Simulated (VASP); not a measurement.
# MgAu (Pm-3m) in VASP: single point with PBEsol

Aim: the single point of MgAu with PBEsol.

All numbers are computed with VASP 6.6.1; they aren't measurements. Logs are shortened: lines on timing, memory, paths and dates and some standing lists are left out, and cuts for length are marked.

## 1. The cell of the first run

The structure is cubic, space group Pm-3m (No. 221). Conventional cell: a = 3.259 Å, b = 3.259 Å, c = 3.259 Å, α = 90.00°, β = 90.00°, γ = 90.00°. Mg (site symmetry m-3m) has 8 Au at 2.82 Å and 6 Mg at 3.26 Å within 3.7 Å. Within 3.7 Å of Au (site symmetry m-3m) lie 8 Mg at 2.82 Å and 6 Au at 3.26 Å.

## 2. Single point, PBEsol

INCAR

```
SYSTEM = MgAu
PREC = Accurate
ENCUT = 600
EDIFF = 1E-6
ISMEAR = 0
SIGMA = 0.15
LREAL = .False.
LASPH = .True.
NELM = 120
ALGO = Normal
ISIF = 2
LWAVE = .False.
LCHARG = .True.
GGA = PS
LELF = .True.
LVHAR = .True.
NBANDS = 14
GGA_COMPAT = .False.
```

KPOINTS

```
regular mesh
0
Gamma
  16 16 16
  0 0 0
```

POSCAR

```
MgAu
1.0
    3.2590000000      0.0000000000      0.0000000000
    0.0000000000      3.2590000000      0.0000000000
    0.0000000000      0.0000000000      3.2590000000
Mg Au
1 1
Direct
    0.5000000000      0.5000000000      0.5000000000
    0.0000000000      0.0000000000      0.0000000000
```

Potentials or basis: VASP PAW PBE potentials, release 64 (Mg, Au).

Run with:

```bash
> cat potpaw_PBE.64/Mg/POTCAR potpaw_PBE.64/Au/POTCAR > POTCAR
> mpirun -np 1 vasp_std > vasp.out
```

OUTCAR:

```text
SYSTEM = MgAu
   PREC = Accurate
   ENCUT = 600
   EDIFF = 1E-6
   ISMEAR = 0
   LREAL = .False.
   LASPH = .True.
   NELM = 120
   ISIF = 2
   GGA = PS

 ion  position               nearest neighbor table
   1  0.500  0.500  0.500-   2 2.82   2 2.82   2 2.82   2 2.82   2 2.82   2 2.82   2 2.82   2 2.82

   2  0.000  0.000  0.000-   1 2.82   1 2.82   1 2.82   1 2.82   1 2.82   1 2.82   1 2.82   1 2.82

  LATTYP: Found a simple cubic cell.
 ALAT       =     3.2590000000

  Lattice vectors:

 A1 = (   3.2590000000,   0.0000000000,   0.0000000000)
 A2 = (   0.0000000000,   3.2590000000,   0.0000000000)
 A3 = (   0.0000000000,   0.0000000000,   3.2590000000)

Analysis of symmetry for initial positions (statically):
=====================================================================
 Subroutine PRICEL returns:
 Original cell was already a primitive cell.

 Routine SETGRP: Setting up the symmetry group for a
 simple cubic supercell.

 Subroutine GETGRP returns: Found 48 space group operations
 (whereof 48 operations were pure point group operations)
 out of a pool of 48 trial point group operations.

The static configuration has the point symmetry O_h .

Analysis of symmetry for dynamics (positions and initial velocities):
=====================================================================
 Subroutine PRICEL returns:
 Original cell was already a primitive cell.

 Routine SETGRP: Setting up the symmetry group for a
 simple cubic supercell.

 Subroutine GETGRP returns: Found 48 space group operations
 (whereof 48 operations were pure point group operations)
 out of a pool of 48 trial point group operations.

The dynamic configuration has the point symmetry O_h .

 Subroutine INISYM returns: Found 48 space group operations
 (whereof 48 operations are pure point group operations),
 and found     1 'primitive' translations

----------------------------------------------------------------------------------------

                                     Primitive cell

  volume of cell :      34.6141

  direct lattice vectors                    reciprocal lattice vectors
     3.259000000  0.000000000  0.000000000     0.306842590  0.000000000  0.000000000
     0.000000000  3.259000000  0.000000000     0.000000000  0.306842590  0.000000000
     0.000000000  0.000000000  3.259000000     0.000000000  0.000000000  0.306842590

  length of vectors
     3.259000000  3.259000000  3.259000000     0.306842590  0.306842590  0.306842590

  position of ions in fractional coordinates (direct lattice)
     0.500000000  0.500000000  0.500000000
     0.000000000  0.000000000  0.000000000

  ion indices of the primitive-cell ions
   primitive index   ion index
                 1           1
                 2           2

----------------------------------------------------------------------------------------

 KPOINTS: regular mesh

Automatic generation of k-mesh.
 Grid dimensions read from file:
 generate k-points for:   16   16   16

 Generating k-lattice:

  Cartesian coordinates                     Fractional coordinates (reciprocal lattice)
     0.019177662  0.000000000  0.000000000     0.062500000  0.000000000  0.000000000
     0.000000000  0.019177662  0.000000000     0.000000000  0.062500000  0.000000000
     0.000000000  0.000000000  0.019177662     0.000000000  0.000000000  0.062500000

  Length of vectors
     0.019177662  0.019177662  0.019177662

  Shift w.r.t. Gamma in fractional coordinates (k-lattice)
     0.000000000  0.000000000  0.000000000

 Subroutine IBZKPT returns following result:
 ===========================================

 Found    165 irreducible k-points:

 Following reciprocal coordinates:
            Coordinates               Weight
  0.000000  0.000000  0.000000      1.000000
  0.062500  0.000000  0.000000      6.000000
  0.125000  0.000000  0.000000      6.000000
  0.187500  0.000000  0.000000      6.000000
  0.250000  0.000000  0.000000      6.000000
  0.312500  0.000000  0.000000      6.000000
[... 16 lines left out ...]
  0.437500  0.125000  0.000000     24.000000
  0.500000  0.125000  0.000000     12.000000
 [... further k-points ...]
   k-points           NKPTS =    165   k-points in BZ     NKDIM =    165   number of bands    NBANDS=     14
   number of dos      NEDOS =    301   number of ions     NIONS =      2
   total plane-waves  NPLWV =  21952
   dimension x,y,z NGX =    28 NGY =   28 NGZ =   28
   dimension x,y,z NGXF=    56 NGYF=   56 NGZF=   56
   ions per type =               1   1
   NGX,Y,Z   is equivalent  to a cutoff of  14.28, 14.28, 14.28 a.u.
   NGXF,Y,Z  is equivalent  to a cutoff of  28.57, 28.57, 28.57 a.u.
 SYSTEM =  MgAu
   PREC   = accura    normal or accurate (medium, high low for compatibility)
   ISTART =      0    job   : 0-new  1-cont  2-samecut
   ICHARG =      2    charge: 1-file 2-atom 10-const
   ISPIN  =      1    spin polarized calculation?
   LNONCOLLINEAR =      F non collinear calculations
   LSORBIT =      F    spin-orbit coupling
   LASPH  =      T    aspherical Exc in radial PAW
   ENCUT  =  600.0 eV  44.10 Ry    6.64 a.u.   6.51  6.51  6.51*2*pi/ulx,y,z
   NELM   =    120;   NELMIN=  2; NELMDL= -5     # of ELM steps
   EDIFF  = 0.1E-05   stopping-criterion for ELM
   LREAL  =      F    real-space projection
   EDIFFG = 0.1E-04   stopping-criterion for IOM
   NSW    =      0    number of steps for IOM
   IBRION =     -1    ionic relax: 0-MD 1-quasi-New 2-CG
   NFREE  =      0    steps in history (QN), initial steepest desc. (CG)
   ISIF   =      2    stress and relaxation
   ISYM   =      2    0-nonsym 1-usesym 2-fastsym
   POTIM  = 0.5000    time-step for ionic-motion
   TEBEG  =    0.0;   TEEND  =   0.0 temperature during run
   PSTRESS=    0.0 pullay stress
   NELECT =      13.0000    total number of electrons
   NUPDOWN=      -1.0000    fix difference up-down
   EMIN   =  10.00;   EMAX   =-10.00  energy-range for DOS
   EFERMI =   0.00;   METHOD = LEGACY
   ISMEAR =     0;   SIGMA  =   0.15  broadening in eV -4-tet -1-fermi 0-gaus
   EFERMI_NEDOS =   21; number of points for ismear=-14 and -15
   IALGO  =     38    algorithm
   IMIX   =      4    mixing-type and parameters
     AMIX     =   0.40;   BMIX     =  1.00
     AMIX_MAG =   1.60;   BMIX_MAG =  1.00
  volume/ion in A,a.u.               =      17.31       116.79
  Fermi-wavevector in a.u.,A,eV,Ry     =   1.181150  2.232049 18.981685  1.395114
  Thomas-Fermi vector in A             =   2.317429
   LORBIT       =      0    0 simple, 1 ext, 2 COOP (PROOUT), +10 PAW based schemes
   GGA     = PS    functional components
   LHFCALC =     F    Hartree Fock is set to
   AEXX    =    0.0000 exact exchange contribution
   IVDW    =     0    specifies the selected vdW correction
   LEPSILON=     F    determine dielectric tensor
   LRPA    =     F    only Hartree local field effects (RPA)
 non-spin polarized calculation
 Gauss-broadening in eV      SIGMA  =   0.15
  energy-cutoff  :      600.00
  volume of cell :       34.61
 maximum number of plane-waves:      1189
 NGX is ok and might be reduce to    28
   NGX = 13   NGY = 13   NGZ = 13

 number of electron      12.9999998 magnetization

 Free energy of the ion-electron system (eV)
  ---------------------------------------------------
  ext. energy  EPLUGINS =         0.00000000
  ---------------------------------------------------
  free energy    TOTEN  =        -6.85983648 eV

  energy without entropy =       -6.85344722  energy(sigma->0) =       -6.85664185

 E-fermi :   6.7050     XC(G=0): -11.1223

 val. band max:        6.6855122680   @ k =   0.3125   0.0625   0.0625
 cond. band min:       6.7631919545   @ k =   0.5000   0.4375   0.2500
 fundamental gap:      0.0776796865
 Fermi energy:         6.7049941282

 k-point     1 :       0.0000    0.0000    0.0000
  band No.  band energies     occupation
      1      -2.4170      2.00000
      2       0.9298      2.00000
      3       0.9298      2.00000
      4       2.7047      2.00000
      5       2.7047      2.00000
      6       2.7047      2.00000
      7      12.1521      0.00000
      8      12.1521      0.00000
      9      12.1521      0.00000
     10      15.6628      0.00000
     11      15.6628      0.00000
     12      16.9623      0.00000
     13      24.2057      0.00000
     14      24.2057      0.00000

 k-point     2 :       0.0625    0.0000    0.0000
  band No.  band energies     occupation
      1      -2.3541      2.00000
      2       0.9402      2.00000
      3       0.9597      2.00000
      4       2.6746      2.00000
      5       2.6746      2.00000
      6       2.7081      2.00000
      7      11.5692      0.00000
      8      12.2384      0.00000
      9      12.2384      0.00000
     10      15.6056      0.00000
     11      15.9927      0.00000
     12      17.3253      0.00000
     13      23.9499      0.00000
     14      24.0423      0.00000

 k-point     3 :       0.1250    0.0000    0.0000
  band No.  band energies     occupation
      1      -2.1685      2.00000
      2       0.9699      2.00000
      3       1.0477      2.00000
      4       2.5904      2.00000
      5       2.5904      2.00000
      6       2.7177      2.00000
      7      10.3782      0.00000
      8      12.4895      0.00000
      9      12.4895      0.00000
     10      15.4436      0.00000
     11      16.3348      0.00000
     12      18.5020      0.00000
     13      23.2338      0.00000
     14      23.2339      0.00000
[... 324 lines left out ...]
 k-point    23 :       0.4375    0.1250    0.0000
  band No.  band energies     occupation
      1      -0.0359      2.00000
      2       1.3075      2.00000
      3       1.4947      2.00000
      4       2.0433      2.00000
      5       2.6812      2.00000
      6       2.8168      2.00000
      7       4.7243      2.00000
      8      13.0485      0.00000
      9      14.1948      0.00000
     10      15.5008      0.00000
     11      17.4293      0.00000
     12      18.7846      0.00000
     13      19.6376      0.00000
     14      20.9600      0.00000

 k-point    24 :       0.5000    0.1250    0.0000
  band No.  band energies     occupation
      1       0.0925      2.00000
      2       1.3325      2.00000
      3       1.4414      2.00000
      4       2.0196      2.00000
      5       2.6848      2.00000
      6       3.1486      2.00000
      7       4.2106      2.00000
      8      13.4381      0.00000
      9      13.8576      0.00000
     10      15.7439      0.00000
     11      17.2555      0.00000
     12      18.4918      0.00000
     13      19.8766      0.00000
     14      20.6720      0.00000

 [... further k-points ...]

------------------------ aborting loop because EDIFF is reached ----------------------------------------

  FORCE on cell =-STRESS in cart. coord.  units (eV):
  Direction    XX          YY          ZZ          XY          YZ          ZX
  --------------------------------------------------------------------------------------
  -------------------------------------------------------------------------------------
  Total       -0.0631875     -0.0631875     -0.0631875      0.0000000      0.0000000     -0.0000000
  in kB       -2.9247518     -2.9247518     -2.9247518      0.0000000      0.0000000     -0.0000000
  external PRESSURE =      -2.9247518 kB  Pullay stress =       0.0000000 kB

 VOLUME and BASIS-vectors are now :
 -----------------------------------------------------------------------------
  energy-cutoff  :      600.00
  volume of cell :       34.61
      direct lattice vectors                 reciprocal lattice vectors
     3.259000000  0.000000000  0.000000000     0.306842590  0.000000000  0.000000000
     0.000000000  3.259000000  0.000000000     0.000000000  0.306842590  0.000000000
     0.000000000  0.000000000  3.259000000     0.000000000  0.000000000  0.306842590

 POSITION                                       TOTAL-FORCE (eV/Angst)
 -----------------------------------------------------------------------------------
      1.62950      1.62950      1.62950         0.000000      0.000000      0.000000
      0.00000      0.00000      0.00000         0.000000      0.000000      0.000000
 -----------------------------------------------------------------------------------
    total drift:                               -0.000000     -0.000000     -0.000000

  FREE ENERGIE OF THE ION-ELECTRON SYSTEM (eV)
  ---------------------------------------------------
  free  energy   TOTEN  =        -6.8598364811 eV

  energy  without entropy=       -6.8534472236  energy(sigma->0) =       -6.85664185
```

Run time: 75 s. Hardware: 1 thread of Intel Xeon 8481C, shared host; peak memory 0.25 GiB.

What came out:

* Free energy: -6.8598 eV
* Pressure: -0.3 GPa
* Band gap on the k mesh: zero (an odd number of electrons rules out a gap without spin polarisation)

Levels at points of the mesh, in eV from the Fermi level:
| k point | band 2 | band 3 | band 4 | band 5 | band 6 | band 7 | band 8 | band 9 | band 10 | band 11 |
| --- | --- | --- | --- | --- | --- | --- | --- | --- | --- | --- |
| (0.00, 0.00, 0.00) | -5.78 | -5.78 | -4.00 | -4.00 | -4.00 | 5.45 | 5.45 | 5.45 | 8.96 | 8.96 |
| (0.50, 0.00, 0.00) | -5.49 | -4.70 | -4.70 | -4.25 | -3.91 | -2.51 | 7.52 | 8.57 | 8.57 | 11.82 |
| (0.50, 0.50, 0.00) | -5.64 | -4.59 | -4.59 | -3.27 | -1.31 | -1.31 | -0.57 | 4.04 | 11.55 | 12.30 |
| (0.50, 0.50, 0.50) | -5.87 | -5.87 | -3.23 | -3.23 | 2.00 | 2.00 | 2.00 | 2.57 | 4.90 | 6.12 |

Caveat: the PAW data sets were made with another functional, which shifts forces and pressure a little; spin-orbit coupling is left out, which moves the levels of the heavy elements.

The gap in the log of VASP goes by the Fermi energy; the results here count the filled bands.